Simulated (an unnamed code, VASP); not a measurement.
**MoP in two plane-wave programs**

Aim: how closely do two programs agree when they are given the same cell, functional and k mesh? The cell is taken from a series of runs on this material, whose earlier steps may have relaxed, scaled, displaced or heated it; both programs get it as it stands.

Main program and level: unnamed code; plane waves, with VASP 6.6.1 beside it; PBE.

**1. Starting point**

Symmetry: P-6m2, No. 187, hexagonal system. Conventional cell: a = 3.241 Å, b = 3.241 Å, c = 3.196 Å, α = 90.00°, β = 90.00°, γ = 120.00°. Mo has 6 P at 2.46 Å nearest. Nearest to P lie 6 Mo at 2.46 Å. Farther neighbours are not listed.

Coordinates:

```cif
data_structure
_symmetry_space_group_name_H-M 'P-6m2'
_symmetry_Int_Tables_number 187
_cell_length_a 3.2408
_cell_length_b 3.2408
_cell_length_c 3.1957
_cell_angle_alpha 90.000
_cell_angle_beta 90.000
_cell_angle_gamma 120.000
_cell_volume 29.07
loop_
_atom_site_label
_atom_site_type_symbol
_atom_site_symmetry_multiplicity
_atom_site_Wyckoff_symbol
_atom_site_fract_x
_atom_site_fract_y
_atom_site_fract_z
_atom_site_occupancy
Mo1 Mo 1 a 0.00000 0.00000 0.00000 1
P1 P 1 d 0.33333 0.66667 0.50000 1
```

**2. VASP: relaxation of cell and atoms, PBE**

The relaxed volume is the usual yardstick between codes: in a stiff, nearly cubic crystal its relative difference is about their pressure difference at one cell divided by the bulk modulus.

Lines of VASP's logs that name or quote its potential files are left out.

Contents of INCAR:

```
SYSTEM = MoP
PREC = Accurate
ENCUT = 500
EDIFF = 1E-07
NELM = 120
ISMEAR = -1
SIGMA = 0.15
LREAL = .FALSE.
ALGO = Normal
GGA = PE
NBANDS = 15
LASPH = .TRUE.
LORBIT = 11
LWAVE = .FALSE.
LCHARG = .FALSE.
ISIF = 3
IBRION = 2
NSW = 80
EDIFFG = -0.005
GGA_COMPAT = .FALSE.
NELMIN = 4
KPAR = 2
```

Contents of POSCAR:

```
MoP
1.0
    3.2407590000      0.0000000000      0.0000000000
   -1.6203790000      2.8065790000      0.0000000000
    0.0000000000      0.0000000000      3.1956870000
Mo P
1 1
Direct
    0.0000000000      0.0000000000      0.0000000000
    0.3333333333      0.6666666667      0.5000000000
```

Contents of KPOINTS:

```
Automatic mesh
0
Gamma
18 18 16
0 0 0
```

Potentials, in the order of the species: Mo_sv and P (PBE family, release 64).

Command:

```sh
> mpirun -np 2 vasp_std
```

Numbers of over 12 decimals in the logs are rounded to 6 here.

The log of the run:

```text
[banner, memory and clock lines left out]
running    2 mpi-ranks, on    1 nodes
 distrk:  each k-point on    1 cores,    2 groups
 distr:  one band on    1 cores,    1 groups

 POSCAR found type information on POSCAR MoP
 POSCAR found :  2 types and       2 ions
 LDA part: xc-table for (Slater+PW92), standard interpolation
 POSCAR, INCAR and KPOINTS ok, starting setup
 FFT: planning ... GRIDC
 FFT: planning ... GRID_SOFT
 FFT: planning ... GRID
 WAVECAR not read
 entering main loop
       N       E                     dE             d eps       ncg     rms          rms(c)
DAV:   1     0.114724194315E+03    0.11472E+03   -0.97829E+03 10022   0.117E+03
DAV:   2    -0.163594254621E+02   -0.13108E+03   -0.12831E+03 12489   0.320E+02
DAV:   3    -0.187156389755E+02   -0.23562E+01   -0.23390E+01 12020   0.414E+01
DAV:   4    -0.187268086090E+02   -0.11170E-01   -0.11167E-01 12328   0.326E+00
DAV:   5    -0.187269060116E+02   -0.97403E-04   -0.97402E-04 12167   0.287E-01    0.211E+01
DAV:   6    -0.177495578576E+02    0.97735E+00   -0.42710E+00 10970   0.174E+01    0.492E+00
DAV:   7    -0.177099769319E+02    0.39581E-01   -0.22141E-01 10263   0.403E+00    0.384E+00
DAV:   8    -0.176995041574E+02    0.10473E-01   -0.30803E-02 12713   0.144E+00    0.297E-01
DAV:   9    -0.176994656580E+02    0.38499E-04   -0.63128E-04 11005   0.240E-01    0.189E-01
DAV:  10    -0.176995033873E+02   -0.37729E-04   -0.23993E-04 12272   0.149E-01    0.284E-02
DAV:  11    -0.176995029247E+02    0.46258E-06   -0.19446E-05 11159   0.424E-02    0.197E-02
DAV:  12    -0.176995025189E+02    0.40584E-06   -0.11699E-06 12209   0.856E-03    0.150E-03
DAV:  13    -0.176995023660E+02    0.15287E-06   -0.44508E-08  6213   0.201E-03    0.958E-04
DAV:  14    -0.176995023577E+02    0.82491E-08   -0.56620E-09  5478   0.654E-04
   1 F= -.17699502E+02 E0= -.17669255E+02  d E =-.176995E+02
[...]
2 F= -.17699475E+02 E0= -.17668929E+02  d E =0.272329E-04
[...]
3 F= -.17699592E+02 E0= -.17669207E+02  d E =-.898945E-04
[...]
4 F= -.17699615E+02 E0= -.17669181E+02  d E =-.227015E-04
 trial-energy change:   -0.000023  1 .order   -0.000022   -0.000068    0.000024
 step:   0.6678(harm=  0.6582)  dis= 0.00000  next Energy=   -17.699618 (dE=-0.257E-04)
 bond charge predicted
       N       E                     dE             d eps       ncg     rms          rms(c)
DAV:   1    -0.176996339804E+02   -0.19123E-04   -0.66457E-04 10228   0.250E-01    0.266E-02
DAV:   2    -0.176996214112E+02    0.12569E-04   -0.23727E-05 11418   0.418E-02    0.106E-02
DAV:   3    -0.176996183092E+02    0.31020E-05   -0.50650E-06 12188   0.189E-02    0.314E-03
DAV:   4    -0.176996180524E+02    0.25676E-06   -0.44808E-07 11866   0.568E-03    0.103E-03
DAV:   5    -0.176996179602E+02    0.92273E-07   -0.24053E-08  5254   0.121E-03
   5 F= -.17699618E+02 E0= -.17669196E+02  d E =-.257080E-04
 curvature:  -0.39 expect dE=-0.823E-07 dE for cont linesearch -0.644E-08
 trial: gam= 0.00000 g(F)=  0.217E-43 g(S)=  0.214E-06 ort =-0.122E-05 (trialstep = 0.848E+00)
 search vector abs. value=  0.214E-06
 reached required accuracy - stopping structural energy minimisation
```

Hardware: 2 MPI ranks of Intel Xeon at 2.80GHz (Skylake/Cascade Lake), shared host.

From OUTCAR (step 2):

```text
ion  position               nearest neighbor table
   1  0.000  0.000  0.000-   2 2.46   2 2.46   2 2.46   2 2.46   2 2.46   2 2.46
   2  0.333  0.667  0.500-   1 2.46   1 2.46   1 2.46   1 2.46   1 2.46   1 2.46

  LATTYP: Found a hexagonal cell.
 ALAT       =     3.2407590000
 C/A-ratio  =     0.9860921469

 Subroutine GETGRP returns: Found 12 space group operations
 (whereof 12 operations were pure point group operations)

The static configuration has the point symmetry D_3h.

 Found    333 irreducible k-points:

   k-points           NKPTS =    333   k-points in BZ     NKDIM =    333   number of bands    NBANDS=     15

   dimension x,y,z NGX =    24 NGY =   24 NGZ =   24
   dimension x,y,z NGXF=    48 NGYF=   48 NGZF=   48

   ENCUT  =  500.0 eV  36.75 Ry    6.06 a.u.   5.91  5.91  5.83*2*pi/ulx,y,z

   NELECT =      19.0000    total number of electrons

 k-points in reciprocal lattice and weights: Automatic mesh
   0.00000000  0.00000000  0.00000000       0.000
   0.05555556 -0.00000000  0.00000000       0.001
   0.11111111 -0.00000000  0.00000000       0.001
   0.16666667 -0.00000000  0.00000000       0.001
   0.22222222 -0.00000000  0.00000000       0.001
   0.27777778 -0.00000000  0.00000000       0.001
   0.33333333 -0.00000000  0.00000000       0.001
   0.38888889  0.00000000  0.00000000       0.001
   0.44444444 -0.00000000  0.00000000       0.001
[...]
0.33333333  0.27777778  0.50000000       0.002
   0.33333333  0.33333333  0.50000000       0.000

 average (electrostatic) potential at core
       1 -70.2064       2 -77.5465

 E-fermi :  11.7127

 k-point     1 :       0.0000    0.0000    0.0000
  band No.  band energies     occupation
    ...
      5      -2.1254      2.00000
      6       7.6098      2.00000
      7       8.4108      2.00000
      8       8.4108      2.00000
      9      11.0497      1.97622
     10      11.9718      0.30183
     11      11.9718      0.30183
     12      15.7640      0.00000
     13      15.7640      0.00000
     14      17.1662      0.00000
    ...

 k-point     2 :       0.0556   -0.0000    0.0000
  band No.  band energies     occupation
    ...
      5      -2.0697      2.00000
      6       7.5821      2.00000
      7       8.3559      2.00000
      8       8.4587      2.00000
      9      10.6696      1.99809
     10      11.9493      0.34238
     11      12.3960      0.02080
     12      15.5068      0.00000
     13      15.6490      0.00000
     14      17.3821      0.00000
    ...

 k-point     3 :       0.1111   -0.0000    0.0000
  band No.  band energies     occupation
    ...
      5      -1.9053      2.00000
      6       7.4240      2.00000
      7       8.2900      2.00000
      8       8.5992      2.00000
      9      10.0822      1.99996
     10      11.8854      0.48065
     11      13.1102      0.00018
     12      14.9087      0.00000
     13      15.3530      0.00000
     14      17.9097      0.00000
    ...

  Total        0.0015213      0.0015213      0.0020560      0.0000000     -0.0000000     -0.0000000
  in kB        0.0836969      0.0836969      0.1131200      0.0000000     -0.0000000     -0.0000000
  external PRESSURE =       0.0935046 kB  Pullay stress =       0.0000000 kB

  energy-cutoff  :      500.00
  volume of cell :       29.12
      direct lattice vectors                 reciprocal lattice vectors
     3.245052533  0.000000001 -0.000000000     0.308161421  0.177917064  0.000000000
    -1.622525765  2.810297305  0.000000000    -0.000000000  0.355834238  0.000000000
    -0.000000000 -0.000000000  3.193212564     0.000000000 -0.000000000  0.313164244

 POSITION                                       TOTAL-FORCE (eV/Angst)
 -----------------------------------------------------------------------------------
     -0.00000     -0.00000      0.00000         0.000000      0.000000     -0.000000
      0.00000      1.87353      1.59661        -0.000000     -0.000000      0.000000
 -----------------------------------------------------------------------------------
    total drift:                               -0.000007     -0.000009     -0.000000

  FREE ENERGIE OF THE ION-ELECTRON SYSTEM (eV)
  ---------------------------------------------------
  free  energy   TOTEN  =       -17.6996179602 eV

  energy  without entropy=      -17.6387749152  energy(sigma->0) =      -17.66919644

 reached required accuracy - stopping structural energy minimisation

 total charge
# of ion       s       p       d       tot
------------------------------------------
    1        2.269   6.188   4.099  12.556
    2        1.013   1.506   0.000   2.519
--------------------------------------------------
tot          3.282   7.694   4.099  15.075

[... 3 further parts left out ...]
```

CONTCAR:

```
MoP
   1.00000000000000
     3.2450525326220436    0.0000000007651661   -0.0000000000000000
    -1.6225257649859415    2.8102973054691605    0.0000000000000000
    -0.0000000000000000   -0.0000000000000000    3.1932125638920943
  Mo              P
     1     1
Direct
     0.0000000000000000    0.0000000000000000    0.0000000000000000
     0.3333333332999970    0.6666666667000030    0.5000000000000000
```

**3. The unnamed code: relaxation of cell and atoms, PBE**

The unnamed code runs on its default PAW (the set named soft_2) files.

The same cell, functional, mesh and smearing now go to the unnamed code, which takes its cutoff from its data sets.

Contents of input.yaml:

```yaml
crystal:
  lattice:
    - [3.2407585048, 0.0, 0.0]
    - [-1.6203792524, 2.8065791927, 0.0]
    - [0.0, 0.0, 3.1956866569]
  atoms:
    - { symbol: Mo, position: [0.0, 0.0, 0.0] }
    - { symbol: P, position: [0.3333333333, 0.6666666667, 0.5] }
kpoints:
  mp_grid: { grid: [18, 18, 16] }
hamiltonian:
  xc: pbe
scf:
  occupations: { method: fermi_dirac, width: 0.15 }
output:
  forces: true
  stress: true
  eigenvalues: true
relax:
  adjacent_minimum: "off"
  f_tol: 0.001
  max_steps: 60
  cell: { stress_tol: 0.01 }
```

Command:

```sh
> dft run input.yaml --threads 8 --pin off --max-ram 14336MiB --backend cpu --events-out ev --progress --plain --runs-dir out
```

The log of the run:

```text
Engine: dft, aarch64-unknown-linux-gnu
Pseudopotentials: kind: paw
Pseudopotential: Mo, paw, valence charge 14, recommended cutoff 420 eV (normal), Mo.paw
Pseudopotential: P, paw, valence charge 5, recommended cutoff 420 eV (normal), P.paw
Functional definition: PBE
  parameter kappa = 0.804
  parameter beta = 0.066725
  exchange = pbe_x(kappa = kappa, mu = beta*pi^2/3)
  correlation = pbe_c(beta = beta)
Crystal: 2 atoms, lattice volume = 29.066 Å³
Basis set: ecut = 420 eV, 575 PW (Γ), exchange–correlation on 48×48×48 points (8 copies of the dense FFT grid, shifted against one another)
Bands: 14, of which v1, the nominal top of the filled ones, is band 10 counted from 1 (9 counted from 0)
Symmetry: 12 space group operations
Space group: P-6m2 (ITA 187), of the structure as read, at distance tolerance 3.1e-5 Å
k-points: 333 of 5184 (time reversal used)
Non-local potential: Mo, projectors of the file, l = 0: 3, l = 1: 2, l = 2: 2, l = 3: 1
Non-local potential: P, projectors of the file, l = 0: 2, l = 1: 2, l = 2: 2
PAW form: soft (Blöchl's): semilocal exchange-correlation on the pseudo side does not see the compensation charge
PAW one-centre angular grid: Mo, 590 points (default); XC on 64 Gauss nodes
PAW one-centre angular grid: P, 110 points (default); XC on 64 Gauss nodes
Initial density: superposition of atomic densities (neutral atoms: chi_scale 0, normalization atom), corrected by the library's trained network
Initial wavefunctions: pseudopotential atomic-orbital guess
Functional: x = pbe(κ = 0.804, μ = 0.219515), c = pbe(β = 0.066725)
SCF iter   1: F=—  HF=-5713.095942 eV  |F-HF|=—  |Δ(HF+E_count)|=         —  Δρ=6.53e-3  dr2=4.98e-3  ethr=1.77e-3  ⟨swp⟩=5.0  Hψ=27308  notcnv=0
preconditioner: auto → none  [metal: Δε(μ)=0.008 eV  Ē_g=8.733 eV  σ=0.150 eV  W_gap=0.01  n_scr=8 (ndim 8)  ℏωp=22.8 eV  f_vac=0.000  D(μ)=0.81/eV (n_scr^D=8)  sad-step TF]
SCF iter   2: F=—  HF=-5713.097194 eV  |F-HF|=—  |Δ(HF+E_count)|=   1.25e-3  Δρ=3.89e-3  dr2=2.14e-3  ethr=2.62e-5  ⟨swp⟩=1.1  Hψ=7349  notcnv=0
SCF iter   3: F=—  HF=-5713.097841 eV  |F-HF|=—  |Δ(HF+E_count)|=   6.47e-4  Δρ=2.74e-4  dr2=1.18e-5  ethr=1.13e-5  ⟨swp⟩=2.1  Hψ=6419  notcnv=0
SCF iter   4: F=—  HF=-5713.097842 eV  |F-HF|=—  |Δ(HF+E_count)|=   1.17e-6  Δρ=6.12e-5  dr2=7.28e-7  ethr=6.21e-8  ⟨swp⟩=2.0  Hψ=7628  notcnv=0
iter 5 did not close the SCF: its close was put off for the readings that it lacked (scf_convergence_deferred on its scf_iter line)
SCF iter   5: F=-5713.097842 eV  HF=-5713.097842 eV  |F-HF|=1.85e-9  |Δ(HF+E_count)|=   1.63e-7  Δρ=1.30e-5  dr2=3.71e-8  ethr=3.83e-9  ⟨swp⟩=2.8  Hψ=7666  notcnv=0
SCF iter   6: F=-5713.097842 eV  HF=-5713.097842 eV  |F-HF|=3.01e-10  |Δ(HF+E_count)|=   1.01e-8  Δρ=2.35e-6  dr2=1.16e-9  ethr=1.95e-10  ⟨swp⟩=2.3  Hψ=15917  notcnv=0
the search or the solves at the SCF's close seem to have found levels that the self-consistency loop had missed (the run counts 1). By its estimate they hold under 1e-12 electrons; where the run keeps them, the occupations were computed again with them
SCF 1 converged in 6 iterations: F = -5713.097842 eV  dr2 = 1.16e-9
  greatest PAW one-centre occupation: 0.998 electrons in one spin orbital (limit 2), on the Mo atom at site 0 (counted from 0), in its partial waves of l = 0
relax step   1: F+E_penalty+E_count = -5713.09784211 eV  Δ(F+E_penalty+E_count) = +0.000e0 eV  max|allowed force component| = 5.551e-17 eV/Å  Δτ_max = 0.0000 Å  P = +0.220 GPa  Ω = 29.066 Å³  (6 SCF iters, dr2 threshold 1.00e-7 eV, accepted)
[...]
relax step   3: F+E_penalty+E_count = -5713.09791488 eV  Δ(F+E_penalty+E_count) = -7.277e-5 eV  max|allowed force component| = 2.776e-17 eV/Å  Δτ_max = 0.0000 Å  P = +0.013 GPa  Ω = 29.103 Å³  energy of the carried Pulay correction = -7.995e-6 eV  (6 SCF iters, accepted)
[...]
relax step   4: F+E_penalty+E_count = -5713.09791465 eV  Δ(F+E_penalty+E_count) = +2.323e-7 eV  max|allowed force component| = 1.503e-17 eV/Å  Δτ_max = 0.0000 Å  P = +0.003 GPa  Ω = 29.105 Å³  energy of the carried Pulay correction = -8.306e-6 eV  (6 SCF iters, dr2 threshold 1.03e-9 eV, accepted)
[...]
relax step   5: F+E_penalty+E_count = -5713.09792227 eV  Δ(F+E_penalty+E_count) = -7.615e-6 eV  max|allowed force component| = 1.503e-17 eV/Å  Δτ_max = 0.0000 Å  P = +0.003 GPa  Ω = 29.105 Å³  stress off target by 3.81e-3 GPa  SCF on the basis re-selected at this cell (its energy is not comparable with the rows above)  (8 SCF iters)
basis re-selected at this cell: Δ(F+E_penalty+E_count) = -7.615e-6 eV, ΔP = +0.000 GPa vs the last step (what re-selecting the basis moved, of the pressure what is left beyond the Pulay correction that the steps carried, after the strain that the cell walked since its last selection, with what the two solves' SCF thresholds leave and, on support functions, any second-order correction that the steps lacked; it is no m [...]
SCF converged after 8 iterations
Free energy (F): -5713.097922 eV
Harris-Foulkes:  -5713.097922 eV  (|F-HF|=0.00e0)
Internal energy: -5713.037083 eV  (E = F + TS)
E sigma→0 (E₀):  -5713.067503 eV
Entropy (-TS):   -0.060839 eV (-30.419 meV/atom)
Fermi energy:    16.987413 eV
--- Per-component energies (eV) ---
  E_band       = -67.503936
  E_kinetic    = 516.570696
  E_local      = -1036.084171  (includes V_loc(G=0)·N_el)
  E_nonlocal   = 176.242304
  E_hartree    = 360.109282
  E_xc         = -247.210128
  E_vxc        = -292.824894  (∫ρ·V_xc dr)
  E_paw        = -3770.776229  (= ΣΔE_a)
  E_vpaw       = -151.626489  (= ΣTr[D̂ρ^β])
  E_aug_tail   = 0.000053  (compensation charges beyond the density's cutoff)
  E_ewald      = -1711.888891
  E_smearing   = -0.060839  (= −TS)
  E_closure    = 0.000000  (closes the sum)
  Σ components = -5713.097922   (vs F -5713.097922, Δ=0.00e0)
--- Forces (eV/Å), atoms counted from 1 ---
  atom   1  Mo     0.00000000     0.00000000    -0.00000000
  atom   2  P      0.00000000     0.00000000    -0.00000000
  max |Σ_I F_I| component: 1.67e-16 eV/Å
--- Stress (GPa, compression-positive) ---
        0.002116      -0.000000       0.000000
        0.000000       0.002116      -0.000000
       -0.000000      -0.000000       0.003811
  P = ⅓ Tr σ = 0.0027 GPa (0.027 kbar)
--- Band table (eV; the first three rows and the last of 333) ---
  k-point 0: bands = [... 6 lower, 13.6863, 13.6863, 16.3254, 17.2458, 17.2458, 21.0412, 21.0412, 22.4353]
  k-point 1: bands = [... 6 lower, 13.7162, 13.7162, 16.2859, 17.0779, 17.0779, 21.1780, 21.1780, 22.4921]
  k-point 2: bands = [... 6 lower, 13.8025, 13.8025, 16.2529, 16.6750, 16.6750, 21.4181, 21.4181, 22.6506]
  k-point 332: bands = [... 6 lower, 11.3156, 13.7684, 15.7036, 18.4988, 20.1665, 21.0914, 21.2212, 21.8470]
--- Relaxed structure (4 steps of the walk, 3 accepted, 1 SCFs on fresh bases) ---
  F+E_penalty+E_count = -5713.09792227 eV   max|allowed force component| = 1.503e-17 eV/Å   (the final SCF, on the basis selected at the relaxed cell)
  cell:  # Å, volume = 29.1047 Å³
    - [3.244344, 0, 0]
    - [-1.622172, 2.809684, 0]
    - [0, 0.0, 3.192850]
  atoms:
    - { symbol: Mo, position: [0, -3.700743415524894e-17, 0] }
    - { symbol: P, position: [0.333333, 0.666667, 0.500000] }
```

Elapsed: 9.9 s, on 8 threads of Arm Neoverse V2, shared host; peak memory 0.53 GiB.

Reading the cycles: dr2 is the Hartree energy of the density residual (eV), the measure of convergence; HF is the Harris–Foulkes estimate of the energy, which meets the free energy F at convergence.

**4. Side by side**

Known differences besides the potentials themselves: the cutoff is 420 eV in the unnamed code and 500 eV in VASP; the unnamed code adds a Pulay correction to the stress that steers its cell, VASP none. Total energies have different zeros and are not compared.

Compared:

```csv
quantity,unnamed code,VASP,difference
volume (Å³),29.10,29.12,-0.06 %
"edge a after relaxation, in the typed setting (Å)",3.244,3.245,-0.02 %
"edge c after relaxation, in the typed setting (Å)",3.193,3.193,-0.01 %
```

**5. Outcome**

```yaml
difference_in_volume_relaxation_of_cell_and_atoms_pbe: -0.055 %
```

In words: The difference in volume is -0.055 % (relaxation of cell and atoms, PBE), within the 1.2 % picked in this series as the mark of a large difference, as far as the stopping tolerances let one tell. How closely two codes agree says nothing of how well the functional describes the real material.

[Lines on the potential files, build, host, timing and source positions are cut from VASP's logs without a mark.]

[Logs are printed without paths, hosts, clocks, repeated set-up lines and the standing remarks that a program may print on its own settings, such as how far it seeks lower states.]

[Hosts, paths, dates, database ids (printed as entryN), source tags and the programs' standing remarks are cut or masked in the printed files.]

[VASP runs that did not converge can be left out without a line of their own.]
